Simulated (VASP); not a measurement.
Input of a VASP 6.6.1 run:

File POSCAR:

```
ScHg
1.0
    3.4777143200      0.0000000000      0.0000000000
    0.0000000000      3.4777143200      0.0000000000
    0.0000000000      0.0000000000      3.4777143200
Sc Hg
1 1
Direct
    0.5000000000      0.5000000000      0.5000000000
    0.0000000000      0.0000000000      0.0000000000
```

The input INCAR.step1:

```
PREC = Accurate ; ENCUT = 520
ISMEAR = -1 ; SIGMA = 0.1
LREAL = False ; LASPH = True
NELM = 80 ; NBANDS = 18
GGA = PE ; ALGO = Normal
EDIFF = 1E-4 ; LWAVE = True
LCHARG = False
```

INCAR.step2

```
PREC = Accurate ; ENCUT = 520
EDIFF = 1E-7 ; ISMEAR = -1
SIGMA = 0.1 ; LREAL = False
LASPH = True ; NELM = 80
ALGO = Normal ; ISIF = 2
LWAVE = False ; LCHARG = True
METAGGA = R2SCAN ; LMIXTAU = True
LELF = True ; LVHAR = True
NBANDS = 18 ; ISTART = 1
```

The input KPOINTS:

```
regular mesh
0
Gamma
  10 10 10
```

Potentials or basis: VASP PAW PBE potentials, release 64 (Sc_sv, Hg).

Command:

```bash
$ cat potpaw_PBE.64/Sc_sv/POTCAR potpaw_PBE.64/Hg/POTCAR > POTCAR
$ cp INCAR.step1 INCAR
$ mpirun -np 1 vasp_std > vasp.out
$ cp INCAR.step2 INCAR
$ mpirun -np 1 vasp_std > vasp.out
```

**Question.** What does it give for the pressure?

**Answer.** 2.0 GPa.

**Question.** What does it give for the band gap on the k mesh?

**Answer.** Zero (an odd number of electrons rules out a gap without spin polarisation).

Caveat: the PAW data sets were made with another functional, which shifts forces and pressure a little; spin-orbit coupling is left out, which moves the levels of the heavy elements.

Time and hardware: the r2SCAN single point behind this (2 atoms in its input) took 2.5 min (wall time) on one MPI rank of Intel Xeon 8481C. The host was shared, so the time is rough.
